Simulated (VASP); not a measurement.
# LaIn (Pm-3m) in VASP: a series of runs

One crystal, LaIn, is run at these levels: PBEsol+D3(BJ); tasks: single point.

Program: VASP 6.6.1. These are calculated values, not measurements. Logs are shortened: lines on timing, memory, paths and dates and some standing lists are left out, and cuts for length are marked.

### 1 The crystal as given

It takes space group Pm-3m (No. 221, cubic). Conventional cell: a = 3.954 Å, b = 3.954 Å, c = 3.954 Å, α = 90.00°, β = 90.00°, γ = 90.00°. Around La (site symmetry m-3m) lie 8 In at 3.42 Å. Around In (site symmetry m-3m) lie 8 La at 3.42 Å.

The cell comes from a database or a generator and needn't be the stable form of this composition.

### 2 Single point, PBEsol+D3(BJ)

File INCAR:

```
SYSTEM = LaIn
PREC = Accurate ; ENCUT = 520
EDIFF = 1E-6 ; ISMEAR = 0
SIGMA = 0.25 ; LREAL = .False.
LASPH = .True. ; NELM = 60
ALGO = Normal ; ISIF = 2
LWAVE = .False. ; LCHARG = .True.
GGA = PS ; IVDW = 12
LELF = .True. ; LVHAR = .True.
NBANDS = 19
```

File KPOINTS:

```
regular mesh
0
Gamma
  7 7 7
  0 0 0
```

File POSCAR:

```
LaIn
1.0
    3.9540772400      0.0000000000      0.0000000000
    0.0000000000      3.9540772400      0.0000000000
    0.0000000000      0.0000000000      3.9540772400
La In
1 1
Direct
    0.5000000000      0.5000000000      0.5000000000
    0.0000000000      0.0000000000      0.0000000000
```

Potentials or basis: VASP PAW PBE potentials, release 64 (La, In_d).

Command:

```bash
> cat potpaw_PBE.64/La/POTCAR potpaw_PBE.64/In_d/POTCAR > POTCAR
> mpirun -np 1 vasp_std > vasp.out
```

OUTCAR:

```text
SYSTEM = LaIn
   PREC = Accurate
   ENCUT = 520
   EDIFF = 1E-6
   ISMEAR = 0
   LREAL = .False.
   LASPH = .True.
   NELM = 60
   ISIF = 2
   GGA = PS
   IVDW = 12
 IVDW          = 12

 ion  position               nearest neighbor table
   1  0.500  0.500  0.500-   2 3.42   2 3.42   2 3.42   2 3.42   2 3.42   2 3.42   2 3.42   2 3.42

   2  0.000  0.000  0.000-   1 3.42   1 3.42   1 3.42   1 3.42   1 3.42   1 3.42   1 3.42   1 3.42

  LATTYP: Found a simple cubic cell.
 ALAT       =     3.9540772400

  Lattice vectors:

 A1 = (   3.9540772400,   0.0000000000,   0.0000000000)
 A2 = (   0.0000000000,   3.9540772400,   0.0000000000)
 A3 = (   0.0000000000,   0.0000000000,   3.9540772400)

Analysis of symmetry for initial positions (statically):
=====================================================================
 Subroutine PRICEL returns:
 Original cell was already a primitive cell.

 Routine SETGRP: Setting up the symmetry group for a
 simple cubic supercell.

 Subroutine GETGRP returns: Found 48 space group operations
 (whereof 48 operations were pure point group operations)
 out of a pool of 48 trial point group operations.

The static configuration has the point symmetry O_h .

Analysis of symmetry for dynamics (positions and initial velocities):
=====================================================================
 Subroutine PRICEL returns:
 Original cell was already a primitive cell.

 Routine SETGRP: Setting up the symmetry group for a
 simple cubic supercell.

 Subroutine GETGRP returns: Found 48 space group operations
 (whereof 48 operations were pure point group operations)
 out of a pool of 48 trial point group operations.

The dynamic configuration has the point symmetry O_h .

 Subroutine INISYM returns: Found 48 space group operations
 (whereof 48 operations are pure point group operations),
 and found     1 'primitive' translations

----------------------------------------------------------------------------------------

                                     Primitive cell

  volume of cell :      61.8209

  direct lattice vectors                    reciprocal lattice vectors
     3.954077240  0.000000000  0.000000000     0.252903507  0.000000000  0.000000000
     0.000000000  3.954077240  0.000000000     0.000000000  0.252903507  0.000000000
     0.000000000  0.000000000  3.954077240     0.000000000  0.000000000  0.252903507

  length of vectors
     3.954077240  3.954077240  3.954077240     0.252903507  0.252903507  0.252903507

  position of ions in fractional coordinates (direct lattice)
     0.500000000  0.500000000  0.500000000
     0.000000000  0.000000000  0.000000000

  ion indices of the primitive-cell ions
   primitive index   ion index
                 1           1
                 2           2

----------------------------------------------------------------------------------------

 KPOINTS: regular mesh

Automatic generation of k-mesh.
 Grid dimensions read from file:
 generate k-points for:    7    7    7

 Generating k-lattice:

  Cartesian coordinates                     Fractional coordinates (reciprocal lattice)
     0.036129072  0.000000000  0.000000000     0.142857143  0.000000000  0.000000000
     0.000000000  0.036129072  0.000000000     0.000000000  0.142857143  0.000000000
     0.000000000  0.000000000  0.036129072     0.000000000  0.000000000  0.142857143

  Length of vectors
     0.036129072  0.036129072  0.036129072

  Shift w.r.t. Gamma in fractional coordinates (k-lattice)
     0.000000000  0.000000000  0.000000000

 Subroutine IBZKPT returns following result:
 ===========================================

 Found     20 irreducible k-points:

 Following reciprocal coordinates:
            Coordinates               Weight
  0.000000  0.000000  0.000000      1.000000
  0.142857  0.000000  0.000000      6.000000
  0.285714  0.000000  0.000000      6.000000
  0.428571  0.000000  0.000000      6.000000
  0.142857  0.142857  0.000000     12.000000
  0.285714  0.142857  0.000000     24.000000
[... 12 lines left out ...]
  0.428571  0.428571  0.285714     24.000000
  0.428571  0.428571  0.428571      8.000000
   k-points           NKPTS =     20   k-points in BZ     NKDIM =     20   number of bands    NBANDS=     19
   number of dos      NEDOS =    301   number of ions     NIONS =      2
   total plane-waves  NPLWV =  27000
   dimension x,y,z NGX =    30 NGY =   30 NGZ =   30
   dimension x,y,z NGXF=    60 NGYF=   60 NGZF=   60
   ions per type =               1   1
   NGX,Y,Z   is equivalent  to a cutoff of  12.61, 12.61, 12.61 a.u.
   NGXF,Y,Z  is equivalent  to a cutoff of  25.23, 25.23, 25.23 a.u.
 SYSTEM =  LaIn
   PREC   = accura    normal or accurate (medium, high low for compatibility)
   ISTART =      0    job   : 0-new  1-cont  2-samecut
   ICHARG =      2    charge: 1-file 2-atom 10-const
   ISPIN  =      1    spin polarized calculation?
   LNONCOLLINEAR =      F non collinear calculations
   LSORBIT =      F    spin-orbit coupling
   LASPH  =      T    aspherical Exc in radial PAW
   ENCUT  =  520.0 eV  38.22 Ry    6.18 a.u.   7.35  7.35  7.35*2*pi/ulx,y,z
   NELM   =     60;   NELMIN=  2; NELMDL= -5     # of ELM steps
   EDIFF  = 0.1E-05   stopping-criterion for ELM
   LREAL  =      F    real-space projection
   EDIFFG = 0.1E-04   stopping-criterion for IOM
   NSW    =      0    number of steps for IOM
   IBRION =     -1    ionic relax: 0-MD 1-quasi-New 2-CG
   NFREE  =      0    steps in history (QN), initial steepest desc. (CG)
   ISIF   =      2    stress and relaxation
   ISYM   =      2    0-nonsym 1-usesym 2-fastsym
   POTIM  = 0.5000    time-step for ionic-motion
   TEBEG  =    0.0;   TEEND  =   0.0 temperature during run
   PSTRESS=    0.0 pullay stress
   NELECT =      24.0000    total number of electrons
   NUPDOWN=      -1.0000    fix difference up-down
   EMIN   =  10.00;   EMAX   =-10.00  energy-range for DOS
   EFERMI =   0.00;   METHOD = LEGACY
   ISMEAR =     0;   SIGMA  =   0.25  broadening in eV -4-tet -1-fermi 0-gaus
   EFERMI_NEDOS =   21; number of points for ismear=-14 and -15
   IALGO  =     38    algorithm
   IMIX   =      4    mixing-type and parameters
     AMIX     =   0.40;   BMIX     =  1.00
     AMIX_MAG =   1.60;   BMIX_MAG =  1.00
  volume/ion in A,a.u.               =      30.91       208.59
  Fermi-wavevector in a.u.,A,eV,Ry     =   1.194263  2.256830 19.405512  1.426265
  Thomas-Fermi vector in A             =   2.330258
   LORBIT       =      0    0 simple, 1 ext, 2 COOP (PROOUT), +10 PAW based schemes
   GGA     = PS    functional components
   LHFCALC =     F    Hartree Fock is set to
   AEXX    =    0.0000 exact exchange contribution
   IVDW    =    12    specifies the selected vdW correction
   LEPSILON=     F    determine dielectric tensor
   LRPA    =     F    only Hartree local field effects (RPA)
 non-spin polarized calculation
 Gauss-broadening in eV      SIGMA  =   0.25
  energy-cutoff  :      520.00
  volume of cell :       61.82
 maximum number of plane-waves:      1743
 NGX is ok and might be reduce to    30
   NGX = 15   NGY = 15   NGZ = 15

 number of electron      24.0000016 magnetization

 Free energy of the ion-electron system (eV)
  ---------------------------------------------------
  ext. energy  EPLUGINS =         0.00000000
  ---------------------------------------------------
  free energy    TOTEN  =        -9.38193324 eV

  energy without entropy =       -9.34214870  energy(sigma->0) =       -9.36204097

 E-fermi :   7.7565     XC(G=0): -10.0835

 val. band max:        7.7402486923   @ k =   0.4286   0.0000   0.0000
 cond. band min:       7.8207114840   @ k =   0.4286   0.1429   0.0000
 fundamental gap:      0.0804627918
 Fermi energy:         7.7564570503

 k-point     1 :       0.0000    0.0000    0.0000
  band No.  band energies     occupation
      1     -25.1666      2.00000
      2      -8.6530      2.00000
      3      -8.6530      2.00000
      4      -8.6530      2.00000
      5      -6.3652      2.00000
      6      -6.3652      2.00000
[... 11 lines left out ...]
     18       9.5407      0.00000
     19       9.7305      0.00000

 k-point     2 :       0.1429    0.0000    0.0000
  band No.  band energies     occupation
      1     -25.1596      2.00000
      2      -8.7661      2.00000
      3      -8.6507      2.00000
      4      -8.6507      2.00000
      5      -6.3635      2.00000
      6      -6.3450      2.00000
[... 11 lines left out ...]
     18       9.5478      0.00000
     19       9.7225      0.00000

 k-point     3 :       0.2857    0.0000    0.0000
  band No.  band energies     occupation
      1     -25.1439      2.00000
      2      -9.0065      2.00000
      3      -8.6455      2.00000
      4      -8.6455      2.00000
      5      -6.3598      2.00000
      6      -6.3214      2.00000
[... 11 lines left out ...]
     18       9.5714      0.00000
     19       9.7051      0.00000

 k-point     4 :       0.4286    0.0000    0.0000
  band No.  band energies     occupation
      1     -25.1312      2.00000
      2      -9.1876      2.00000
      3      -8.6414      2.00000
      4      -8.6414      2.00000
      5      -6.3568      2.00000
      6      -6.3199      2.00000
[... 11 lines left out ...]
     18       9.6116      0.00000
     19       9.7235      0.00000

 k-point     5 :       0.1429    0.1429    0.0000
  band No.  band energies     occupation
      1     -25.1527      2.00000
      2      -8.7752      2.00000
      3      -8.7428      2.00000
      4      -8.6456      2.00000
      5      -6.3539      2.00000
      6      -6.3352      2.00000
[... 11 lines left out ...]
     18       9.5673      0.00000
     19       9.7140      0.00000
[... 246 lines left out ...]
      2      -8.9223      2.00000
      3      -8.9223      2.00000
      4      -8.9222      2.00000
      5      -6.3551      2.00000
      6      -6.3059      2.00000
[... 11 lines left out ...]
     18       9.7660      0.00000
     19       9.7662      0.00000

 k-point    18 :       0.4286    0.2857    0.2857
  band No.  band energies     occupation
      1     -25.0885      2.00000
      2      -9.0847      2.00000
      3      -8.9169      2.00000
      4      -8.8904      2.00000
      5      -6.3541      2.00000
      6      -6.3153      2.00000
[... 11 lines left out ...]
     18       9.7542      0.00000
     19       9.8100      0.00000

 k-point    19 :       0.4286    0.4286    0.2857
  band No.  band energies     occupation
      1     -25.0766      2.00000
      2      -9.0666      2.00000
      3      -9.0661      2.00000
      4      -8.8905      2.00000
      5      -6.3280      2.00000
      6      -6.3004      2.00000
[... 11 lines left out ...]
     18       9.7705      0.00000
     19       9.8038      0.00000

 k-point    20 :       0.4286    0.4286    0.4286
  band No.  band energies     occupation
      1     -25.0648      2.00000
      2      -9.0617      2.00000
      3      -9.0617      2.00000
      4      -9.0548      2.00000
      5      -6.2904      2.00000
      6      -6.2699      2.00000
[... 11 lines left out ...]
     18       9.7851      0.00000
     19       9.7851      0.00000

------------------------ aborting loop because EDIFF is reached ----------------------------------------

 Edisp (eV)   -0.88118

 E8    (eV) :    -0.6662

  FORCE on cell =-STRESS in cart. coord.  units (eV):
  Direction    XX          YY          ZZ          XY          YZ          ZX
  --------------------------------------------------------------------------------------
  -------------------------------------------------------------------------------------
  Total      -1.78673    -1.78673    -1.78673     0.00000     0.00000    -0.00000
  in kB     -46.30579   -46.30579   -46.30579     0.00000     0.00000    -0.00000
  external pressure =      -46.31 kB  Pullay stress =        0.00 kB

 VOLUME and BASIS-vectors are now :
 -----------------------------------------------------------------------------
  energy-cutoff  :      520.00
  volume of cell :       61.82
      direct lattice vectors                 reciprocal lattice vectors
     3.954077240  0.000000000  0.000000000     0.252903507  0.000000000  0.000000000
     0.000000000  3.954077240  0.000000000     0.000000000  0.252903507  0.000000000
     0.000000000  0.000000000  3.954077240     0.000000000  0.000000000  0.252903507

 POSITION                                       TOTAL-FORCE (eV/Angst)
 -----------------------------------------------------------------------------------
      1.97704      1.97704      1.97704         0.000000      0.000000      0.000000
      0.00000      0.00000      0.00000         0.000000      0.000000      0.000000
 -----------------------------------------------------------------------------------
    total drift:                               -0.000000     -0.000000     -0.000000

  FREE ENERGIE OF THE ION-ELECTRON SYSTEM (eV)
  ---------------------------------------------------
  free  energy   TOTEN  =       -10.2631146751 eV

  energy  without entropy=      -10.2233301305  energy(sigma->0) =      -10.24322240
```

It took 23 s on 1 thread of AMD EPYC 7R13 (Zen 3), shared host; peak memory 0.17 GiB.

Results:

| Quantity | Value |
| --- | --- |
| Free energy | -10.2631 eV |
| Pressure | -4.6 GPa |
| Band gap on the k mesh | none (metal or under the smearing width) |
| Dispersion energy per atom | -0.441 eV |

Caveat: three body term missing; the PAW data sets were made with another functional, which shifts forces and pressure a little; pairwise dispersion overbinds metals, which lowers pressure and volume. Spin-orbit coupling is left out, which matters for the levels of La.

### 3 Single point, PBEsol+D3(BJ)

File INCAR:

```
ALGO = Normal
EDIFF = 1E-6
ENCUT = 520
GGA = PS
ISIF = 2
ISMEAR = 0
IVDW = 12
LASPH = True
LCHARG = False
LREAL = False
LWAVE = False
NBANDS = 19
NELM = 60
PREC = Accurate
SIGMA = 0.15
```

File KPOINTS:

```
k-points
0
Gamma
  7 7 7
```

POSCAR is that of step 2.

Potentials or basis: VASP PAW PBE potentials, release 64 (La, In_d).

Command:

```bash
> cat potpaw_PBE.64/La/POTCAR potpaw_PBE.64/In_d/POTCAR > POTCAR
> mpirun -np 1 vasp_std > vasp.out
```

OUTCAR:

```text
EDIFF = 1E-6
   ENCUT = 520
   GGA = PS
   ISIF = 2
   ISMEAR = 0
   IVDW = 12
   LASPH = True
   LREAL = False
   NELM = 60
   PREC = Accurate
 IVDW          = 12

 ion  position               nearest neighbor table
   1  0.500  0.500  0.500-   2 3.42   2 3.42   2 3.42   2 3.42   2 3.42   2 3.42   2 3.42   2 3.42

   2  0.000  0.000  0.000-   1 3.42   1 3.42   1 3.42   1 3.42   1 3.42   1 3.42   1 3.42   1 3.42

  LATTYP: Found a simple cubic cell.
 ALAT       =     3.9540772400

  Lattice vectors:

 A1 = (   3.9540772400,   0.0000000000,   0.0000000000)
 A2 = (   0.0000000000,   3.9540772400,   0.0000000000)
 A3 = (   0.0000000000,   0.0000000000,   3.9540772400)

Analysis of symmetry for initial positions (statically):
=====================================================================
 Subroutine PRICEL returns:
 Original cell was already a primitive cell.

 Routine SETGRP: Setting up the symmetry group for a
 simple cubic supercell.

 Subroutine GETGRP returns: Found 48 space group operations
 (whereof 48 operations were pure point group operations)
 out of a pool of 48 trial point group operations.

The static configuration has the point symmetry O_h .

Analysis of symmetry for dynamics (positions and initial velocities):
=====================================================================
 Subroutine PRICEL returns:
 Original cell was already a primitive cell.

 Routine SETGRP: Setting up the symmetry group for a
 simple cubic supercell.

 Subroutine GETGRP returns: Found 48 space group operations
 (whereof 48 operations were pure point group operations)
 out of a pool of 48 trial point group operations.

The dynamic configuration has the point symmetry O_h .

 Subroutine INISYM returns: Found 48 space group operations
 (whereof 48 operations are pure point group operations),
 and found     1 'primitive' translations

[... 105 lines left out ...]
   EFERMI_NEDOS =   21; number of points for ismear=-14 and -15
   IALGO  =     38    algorithm
   IMIX   =      4    mixing-type and parameters
     AMIX     =   0.40;   BMIX     =  1.00
     AMIX_MAG =   1.60;   BMIX_MAG =  1.00
  volume/ion in A,a.u.               =      30.91       208.59
  Fermi-wavevector in a.u.,A,eV,Ry     =   1.194263  2.256830 19.405512  1.426265
  Thomas-Fermi vector in A             =   2.330258
   LORBIT       =      0    0 simple, 1 ext, 2 COOP (PROOUT), +10 PAW based schemes
   GGA     = PS    functional components
   LHFCALC =     F    Hartree Fock is set to
   AEXX    =    0.0000 exact exchange contribution
   IVDW    =    12    specifies the selected vdW correction
   LEPSILON=     F    determine dielectric tensor
   LRPA    =     F    only Hartree local field effects (RPA)
 non-spin polarized calculation
 Gauss-broadening in eV      SIGMA  =   0.15
  energy-cutoff  :      520.00
  volume of cell :       61.82
 maximum number of plane-waves:      1743
 NGX is ok and might be reduce to    30
   NGX = 15   NGY = 15   NGZ = 15

 number of electron      24.0000016 magnetization

 Free energy of the ion-electron system (eV)
  ---------------------------------------------------
  ext. energy  EPLUGINS =         0.00000000
  ---------------------------------------------------
  free energy    TOTEN  =        -9.36954295 eV

  energy without entropy =       -9.35584014  energy(sigma->0) =       -9.36269155

 E-fermi :   7.7306     XC(G=0): -10.0835

 val. band max:        7.6849527528   @ k =   0.4286   0.4286   0.2857
 cond. band min:       7.7389029459   @ k =   0.4286   0.0000   0.0000
 fundamental gap:      0.0539501931
 Fermi energy:         7.7306253402

 k-point     1 :       0.0000    0.0000    0.0000
  band No.  band energies     occupation
      1     -25.1705      2.00000
      2      -8.6566      2.00000
      3      -8.6566      2.00000
      4      -8.6566      2.00000
      5      -6.3634      2.00000
      6      -6.3634      2.00000
[... 417 lines left out ...]
      6      -6.2685      2.00000
[... 11 lines left out ...]
     18       9.7801      0.00000
     19       9.7801      0.00000

------------------------ aborting loop because EDIFF is reached ----------------------------------------

 Edisp (eV)   -0.88118

 E8    (eV) :    -0.6662

  FORCE on cell =-STRESS in cart. coord.  units (eV):
  Direction    XX          YY          ZZ          XY          YZ          ZX
  --------------------------------------------------------------------------------------
  -------------------------------------------------------------------------------------
  Total      -1.79763    -1.79763    -1.79763    -0.00000    -0.00000     0.00000
  in kB     -46.58819   -46.58819   -46.58819    -0.00000    -0.00000     0.00000
  external pressure =      -46.59 kB  Pullay stress =        0.00 kB

 VOLUME and BASIS-vectors are now :
 -----------------------------------------------------------------------------
  energy-cutoff  :      520.00
  volume of cell :       61.82
      direct lattice vectors                 reciprocal lattice vectors
     3.954077240  0.000000000  0.000000000     0.252903507  0.000000000  0.000000000
     0.000000000  3.954077240  0.000000000     0.000000000  0.252903507  0.000000000
     0.000000000  0.000000000  3.954077240     0.000000000  0.000000000  0.252903507

 POSITION                                       TOTAL-FORCE (eV/Angst)
 -----------------------------------------------------------------------------------
      1.97704      1.97704      1.97704         0.000000      0.000000      0.000000
      0.00000      0.00000      0.00000         0.000000      0.000000      0.000000
 -----------------------------------------------------------------------------------
    total drift:                                0.000000     -0.000000     -0.000000

  FREE ENERGIE OF THE ION-ELECTRON SYSTEM (eV)
  ---------------------------------------------------
  free  energy   TOTEN  =       -10.2507243787 eV

  energy  without entropy=      -10.2370215731  energy(sigma->0) =      -10.24387298
```

It took 22 s on 1 thread of AMD EPYC 7R13 (Zen 3), shared host; peak memory 0.17 GiB.

What came out:

| Quantity | Value |
| --- | --- |
| Free energy | -10.2507 eV |
| Pressure | -4.7 GPa |
| Band gap on the k mesh | none (metal or under the smearing width) |
| Dispersion energy per atom | -0.441 eV |

Caveat: three body term missing; the PAW data sets were made with another functional, which shifts forces and pressure a little; pairwise dispersion overbinds metals, which lowers pressure and volume.

(Part 1 of 2 ends here.)
